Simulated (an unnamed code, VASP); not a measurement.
# GeTe4PbAu2: VASP beside the unnamed code, part 2 of 2

One calculation is typed for both programs; each brings its own data sets and cutoff. How far apart do they land? The cell is invented: As first built, before any earlier steps moved the atoms (in the runner's words): it takes the ZnCu2GeTe4 structure with some of its atoms replaced by other elements, volume scaled by an estimate. It may not be a known or stable phase. The cell is taken from a series of runs on this material, whose earlier steps may have relaxed, scaled, displaced or heated it; both programs get it as it stands.

VASP 6.6.1 and the unnamed code.

So far. Step 2 (unnamed code: single point, PBEsol): The run ends at a pressure of -2.28 GPa, with forces up to 0.089 eV/Å.

### 3. VASP: single point, PBEsol

Level of this step: PBEsol; plane waves and PAW (Pb_d, Au, Te, Ge_d); invented cell (VASP).

The same cell, functional, mesh and smearing now go to VASP, with its own data sets and cutoff.

Lines of VASP's logs that name or quote its potential files are left out.

File INCAR:

```
SYSTEM = GeTe4PbAu2
PREC = Accurate
ENCUT = 410
EDIFF = 1E-06
NELM = 100
ISMEAR = -5
SIGMA = 0.1
LREAL = .FALSE.
ALGO = Normal
GGA = PS
NBANDS = 91
LASPH = .TRUE.
LORBIT = 11
LWAVE = .FALSE.
LCHARG = .FALSE.
KPAR = 4
ISIF = 2
```

File POSCAR:

```
GeTe4PbAu2
1.0
    6.7488416300      0.0000000000      0.0000000000
    0.0000000000      6.7488416300      0.0000000000
    0.0000000000      0.0000000000     12.2465323400
Pb Au Te Ge
2 4 8 2
Direct
    0.0000000000      0.0000000000      0.0000000000
    0.5000000000      0.5000000000      0.5000000000
    0.0000000000      0.5000000000      0.2500000000
    0.5000000000      0.0000000000      0.7500000000
    0.0000000000      0.5000000000      0.7500000000
    0.5000000000      0.0000000000      0.2500000000
    0.2815438716      0.2815438716      0.1377756043
    0.2815438716      0.7184561284      0.8622243957
    0.7184561284      0.7184561284      0.1377756043
    0.7184561284      0.2815438716      0.8622243957
    0.7815438716      0.7815438716      0.6377756043
    0.7815438716      0.2184561284      0.3622243957
    0.2184561284      0.2184561284      0.6377756043
    0.2184561284      0.7815438716      0.3622243957
    0.5000000000      0.5000000000      0.0000000000
    0.0000000000      0.0000000000      0.5000000000
```

File KPOINTS:

```
Automatic mesh
0
Gamma
4 4 2
0 0 0
```

Potentials, in the order of the species: Pb_d, Au, Te and Ge_d (PBE family, release 64).

The run is started by

```console
$ mpirun -np 4 vasp_std
```

Numbers of over 12 decimals in the logs are rounded to 6 here.

The log of the run:

```text
[banner, memory and clock lines left out]
running    4 mpi-ranks, on    1 nodes
 distrk:  each k-point on    1 cores,    4 groups
 distr:  one band on    1 cores,    1 groups

 POSCAR found type information on POSCAR PbAuTeGe
 POSCAR found :  4 types and      16 ions
|                                                                             |
|               ----> ADVICE to this user running VASP <----                  |
|                                                                             |
|     You enforced a specific xc type in the INCAR file but a different       |
|     [... a line on the potential file left out ...]
|     I HOPE YOU KNOW WHAT YOU ARE DOING!                                     |
|                                                                             |

 LDA part: xc-table for (Slater+PW92), standard interpolation
 POSCAR, INCAR and KPOINTS ok, starting setup
 FFT: planning ... GRIDC
 FFT: planning ... GRID_SOFT
 FFT: planning ... GRID
 WAVECAR not read
 entering main loop
       N       E                     dE             d eps       ncg     rms          rms(c)
DAV:   1     0.134763278725E+04    0.13476E+04   -0.52713E+04  2780   0.166E+03
DAV:   2     0.151848464807E+03   -0.11958E+04   -0.11406E+04  2371   0.499E+02
DAV:   3    -0.476607973882E+02   -0.19951E+03   -0.19262E+03  2767   0.171E+02
DAV:   4    -0.621528905582E+02   -0.14492E+02   -0.14274E+02  2552   0.499E+01
DAV:   5    -0.629267555197E+02   -0.77386E+00   -0.77214E+00  3205   0.120E+01    0.188E+01
DAV:   6    -0.614834217497E+02    0.14433E+01   -0.69080E+00  2509   0.121E+01    0.139E+01
DAV:   7    -0.614266642378E+02    0.56758E-01   -0.10995E+00  2688   0.374E+00    0.564E+00
DAV:   8    -0.614137615752E+02    0.12903E-01   -0.13045E-01  2954   0.122E+00    0.141E+00
DAV:   9    -0.614073826044E+02    0.63790E-02   -0.39471E-02  2680   0.107E+00    0.399E-01
DAV:  10    -0.614080160982E+02   -0.63349E-03   -0.44851E-03  2509   0.246E-01    0.179E-01
DAV:  11    -0.614085475603E+02   -0.53146E-03   -0.10472E-03  2648   0.165E-01    0.647E-02
DAV:  12    -0.614086199387E+02   -0.72378E-04   -0.18056E-04  2525   0.598E-02    0.330E-02
DAV:  13    -0.614086510044E+02   -0.31066E-04   -0.49445E-05  2266   0.266E-02    0.123E-02
DAV:  14    -0.614086329926E+02    0.18012E-04   -0.32212E-06  2144   0.799E-03    0.413E-03
DAV:  15    -0.614086230755E+02    0.99171E-05   -0.15280E-06  1602   0.472E-03    0.198E-03
DAV:  16    -0.614086261391E+02   -0.30636E-05   -0.22941E-07  1383   0.262E-03    0.138E-03
DAV:  17    -0.614086276387E+02   -0.14996E-05   -0.94792E-08  1319   0.163E-03    0.453E-04
DAV:  18    -0.614086273046E+02    0.33414E-06   -0.43823E-08  1263   0.115E-03
   1 F= -.61408627E+02 E0= -.61408627E+02  d E =0.000000E+00
|                                                                             |
|           W    W    AA    RRRRR   N    N  II  N    N   GGGG   !!!           |
|           W    W   A  A   R    R  NN   N  II  NN   N  G    G  !!!           |
|           W    W  A    A  R    R  N N  N  II  N N  N  G       !!!           |
|           W WW W  AAAAAA  RRRRR   N  N N  II  N  N N  G  GGG   !            |
|           WW  WW  A    A  R   R   N   NN  II  N   NN  G    G                |
|           W    W  A    A  R    R  N    N  II  N    N   GGGG   !!!           |
|                                                                             |
|     Tetrahedron method does not include variations of the Fermi             |
|     occupations, so forces and stress will be inaccurate. We suggest        |
|     using a different smearing scheme ISMEAR = 1 or 2 for metals in         |
|     relaxations.                                                            |
|                                                                             |
```

From OUTCAR (step 3):

```text
ion  position               nearest neighbor table
   1  0.000  0.000  0.000-   7 3.17   8 3.17   9 3.17  10 3.17
   2  0.500  0.500  0.500-  11 3.17  12 3.17  13 3.17  14 3.17
   3  0.000  0.500  0.250-   7 2.77   9 2.77  12 2.77  14 2.77
   4  0.500  0.000  0.750-   8 2.77  10 2.77  11 2.77  13 2.77
   5  0.000  0.500  0.750-   8 2.77  10 2.77  11 2.77  13 2.77
   6  0.500  0.000  0.250-   7 2.77   9 2.77  12 2.77  14 2.77
   7  0.282  0.282  0.138-  15 2.68   6 2.77   3 2.77   1 3.17
   8  0.282  0.718  0.862-  15 2.68   5 2.77   4 2.77   1 3.17
   9  0.718  0.718  0.138-  15 2.68   6 2.77   3 2.77   1 3.17
  10  0.718  0.282  0.862-  15 2.68   5 2.77   4 2.77   1 3.17
  11  0.782  0.782  0.638-  16 2.68   5 2.77   4 2.77   2 3.17
  12  0.782  0.218  0.362-  16 2.68   6 2.77   3 2.77   2 3.17
  13  0.218  0.218  0.638-  16 2.68   5 2.77   4 2.77   2 3.17
  14  0.218  0.782  0.362-  16 2.68   6 2.77   3 2.77   2 3.17
  15  0.500  0.500  0.000-   7 2.68   8 2.68   9 2.68  10 2.68
  16  0.000  0.000  0.500-  11 2.68  12 2.68  13 2.68  14 2.68

  LATTYP: Found a simple tetragonal cell.
 ALAT       =     6.7488416300
 C/A-ratio  =     1.8146124937

 Subroutine GETGRP returns: Found  8 space group operations
 (whereof  8 operations were pure point group operations)

The static configuration has the point symmetry D_2d.

 Found     12 irreducible k-points:

   k-points           NKPTS =     12   k-points in BZ     NKDIM =     12   number of bands    NBANDS=     91

   dimension x,y,z NGX =    48 NGY =   48 NGZ =   84
   dimension x,y,z NGXF=    96 NGYF=   96 NGZF=  168

   ENCUT  =  410.0 eV  30.13 Ry    5.49 a.u.  11.14 11.14 20.22*2*pi/ulx,y,z

   NELECT =     148.0000    total number of electrons

 k-points in reciprocal lattice and weights: Automatic mesh
   0.00000000  0.00000000  0.00000000       0.031
   0.25000000  0.00000000  0.00000000       0.125
   0.50000000  0.00000000  0.00000000       0.062
   0.25000000  0.25000000  0.00000000       0.125
   0.50000000  0.25000000  0.00000000       0.125
   0.50000000  0.50000000  0.00000000       0.031
   0.00000000  0.00000000  0.50000000       0.031
   0.25000000  0.00000000  0.50000000       0.125
   0.50000000  0.00000000  0.50000000       0.062
   0.25000000  0.25000000  0.50000000       0.125
   0.50000000  0.25000000  0.50000000       0.125
   0.50000000  0.50000000  0.50000000       0.031

 average (electrostatic) potential at core
       1 -93.2452       2 -93.2452       3 -68.7700       4 -68.7700       5 -68.7700
       6 -68.7700       7 -90.2518       8 -90.2518       9 -90.2518      10 -90.2518
      11 -90.2518      12 -90.2518      13 -90.2518      14 -90.2518      15 -75.4708
      16 -75.4708

 E-fermi :   4.1721

 k-point     1 :       0.0000    0.0000    0.0000
  band No.  band energies     occupation
    ...
     70       3.0702      2.00000
     71       3.4796      2.00000
     72       3.9737      2.00000
     73       3.9737      2.00000
     74       3.9937      2.00000
     75       4.2538      0.00000
     76       4.6857      0.00000
     77       4.8685      0.00000
     78       5.0672      0.00000
     79       5.5700      0.00000
    ...

 k-point     2 :       0.2500    0.0000    0.0000
  band No.  band energies     occupation
    ...
     70       3.3402      2.00000
     71       3.3973      2.00000
     72       3.6921      2.00000
     73       3.8402      2.01168
     74       3.9567      2.01816
     75       4.6921      0.00000
     76       5.1255      0.00000
     77       5.1290      0.00000
     78       5.3627      0.00000
     79       5.6365      0.00000
    ...

 k-point     3 :       0.5000    0.0000    0.0000
  band No.  band energies     occupation
    ...
     70       2.9148      2.00000
     71       3.1882      2.00000
     72       3.1882      2.00000
     73       4.1701      1.90520
     74       4.1701      1.87979
     75       4.8928      0.00000
     76       4.8928      0.00000
     77       5.6408      0.00000
     78       5.6408      0.00000
     79       5.6915      0.00000
    ...

  Total       -8.4282869     -8.4282869     -7.5127175      0.0000000      0.0000000      0.0000000
  in kB      -24.2090801    -24.2090801    -21.5792343      0.0000000      0.0000000      0.0000000
  external PRESSURE =     -23.3324648 kB  Pullay stress =       0.0000000 kB

  energy-cutoff  :      410.00
  volume of cell :      557.79
      direct lattice vectors                 reciprocal lattice vectors
     6.748841630  0.000000000  0.000000000     0.148173576  0.000000000  0.000000000
     0.000000000  6.748841630  0.000000000     0.000000000  0.148173576  0.000000000
     0.000000000  0.000000000 12.246532340     0.000000000  0.000000000  0.081655768

 POSITION                                       TOTAL-FORCE (eV/Angst)
 -----------------------------------------------------------------------------------
      0.00000      0.00000      0.00000        -0.000000     -0.000000      0.000000
      3.37442      3.37442      6.12327        -0.000000     -0.000000      0.000000
      0.00000      3.37442      3.06163        -0.000000     -0.000000     -0.000000
      3.37442      0.00000      9.18490        -0.000000     -0.000000      0.000000
      0.00000      3.37442      9.18490        -0.000000     -0.000000      0.000000
      3.37442      0.00000      3.06163        -0.000000     -0.000000      0.000000
      1.90010      1.90010      1.68727         0.037904      0.037904      0.079954
      1.90010      4.84875     10.55926         0.037904     -0.037904     -0.079954
      4.84875      4.84875      1.68727        -0.037904     -0.037904      0.079954
      4.84875      1.90010     10.55926        -0.037904      0.037904     -0.079954
      5.27452      5.27452      7.81054         0.037904      0.037904      0.079954
      5.27452      1.47433      4.43599         0.037904     -0.037904     -0.079954
      1.47433      1.47433      7.81054        -0.037904     -0.037904      0.079954
      1.47433      5.27452      4.43599        -0.037904      0.037904     -0.079954
      3.37442      3.37442      0.00000        -0.000000     -0.000000      0.000000
      0.00000      0.00000      6.12327        -0.000000     -0.000000      0.000000
 -----------------------------------------------------------------------------------
    total drift:                               -0.000000     -0.000000     -0.000000

  FREE ENERGIE OF THE ION-ELECTRON SYSTEM (eV)
  ---------------------------------------------------
  free  energy   TOTEN  =       -61.4086273046 eV

  energy  without entropy=      -61.4086273046  energy(sigma->0) =      -61.40862730

 total charge
# of ion       s       p       d       tot
------------------------------------------
    1        1.460   0.587   9.814  11.861
    2        1.460   0.587   9.814  11.861
    3        0.545   0.308   8.800   9.653
    4        0.545   0.308   8.800   9.653
    5        0.545   0.308   8.800   9.653
    6        0.545   0.308   8.800   9.653
    7        1.379   1.915   0.042   3.336
    8        1.379   1.915   0.042   3.336
    9        1.379   1.915   0.042   3.336
   10        1.379   1.915   0.042   3.336
   11        1.379   1.915   0.042   3.336
   12        1.379   1.915   0.042   3.336
   13        1.379   1.915   0.042   3.336
   14        1.379   1.915   0.042   3.336
   15        1.171   1.013  10.032  12.216
   16        1.171   1.013  10.032  12.216
--------------------------------------------------
tot         18.470  19.750  75.228 113.448

[... 3 further parts left out ...]
```

The run ends at a pressure of -2.33 GPa, with forces up to 0.096 eV/Å.

### 4. Comparison

Known differences besides the potentials themselves: the data sets hold 260 valence electrons in the unnamed code (default PAW (the set named soft_2) files) and 148 in VASP; the cutoff is 420 eV in the unnamed code and 410 eV in VASP; the unnamed code makes its cores anew for this functional, VASP keeps those of its PBE data sets. Total energies have different zeros and are not compared.

Compared:

| quantity | unnamed code | VASP | difference |
| --- | --- | --- | --- |
| pressure (GPa) | -2.28 | -2.33 | +0.06 |

Forces on 7 of the 16 atoms, those with the largest forces and the largest differences (eV/Å; atoms numbered as in POSCAR):

| atom | unnamed code x, y, z | VASP x, y, z |
| --- | --- | --- |
| Te7 | 0.040, 0.040, 0.069 | 0.038, 0.038, 0.080 |
| Te8 | 0.040, -0.040, -0.069 | 0.038, -0.038, -0.080 |
| Te9 | -0.040, -0.040, 0.069 | -0.038, -0.038, 0.080 |
| Te10 | -0.040, 0.040, -0.069 | -0.038, 0.038, -0.080 |
| Te11 | 0.040, 0.040, 0.069 | 0.038, 0.038, 0.080 |
| Te12 | 0.040, -0.040, -0.069 | 0.038, -0.038, -0.080 |
| Te13 | -0.040, -0.040, 0.069 | -0.038, -0.038, 0.080 |

The forces differ by 4.6 meV/Å r.m.s., which is 11.7 % of the r.m.s. force of 0.04 eV/Å (both taken over all components). The unnamed code's pressure holds a Pulay correction of 0.02 GPa; VASP's holds none.

### 5. Other set-ups

Further runs change the set-up of one program: the unnamed code's method, potentials or start, or VASP's data sets, cutoff or form of LDA. The table gives the unnamed code less VASP for each quantity, since a change that brings one quantity closer may part another.

| run | r.m.s. force difference (meV/Å) | pressure (GPa) |
| --- | --- | --- |
| as above | 4.6 | 0.057 |
| VASP with the data sets Pb_d_GW, Au_sv_GW, Te_GW and Ge_d_GW and a cutoff of 610 eV | 3.4 | 0.082 |
| VASP with the data sets Pb_d, Au, Te and Ge_h and a cutoff of 660 eV | 7.9 | 0.015 |

### 6. What came out

```yaml
r_m_s_force_difference_single_point_pbesol: 4.6 meV/Å
```

What this shows: The r.m.s. force difference is 4.6 meV/Å (single point, PBEsol), within the 12 meV/Å picked in this series as the mark of a large difference. Single point, PBEsol, VASP with the data sets Pb_d_GW, Au_sv_GW, Te_GW and Ge_d_GW and a cutoff of 610 eV: r.m.s. force difference goes from 4.6 to 3.4 meV/Å; the difference in pressure goes from 0.057 to 0.082 GPa. Single point, PBEsol, VASP with the data sets Pb_d, Au, Te and Ge_h and a cutoff of 660 eV: r.m.s. force difference goes from 4.6 to 7.9 meV/Å; the difference in pressure goes from 0.057 to 0.015 GPa. Such differences can come from data sets, numerical settings and the points named under the comparisons, not from the functional's error against experiment.

[Lines on the potential files, build, host, timing and source positions are cut from VASP's logs without a mark.]

[Logs are printed without paths, hosts, clocks, repeated set-up lines and the standing remarks that a program may print on its own settings, such as how far it seeks lower states.]

[Hosts, paths, dates, database ids (printed as entryN), source tags and the programs' standing remarks are cut or masked in the printed files.]
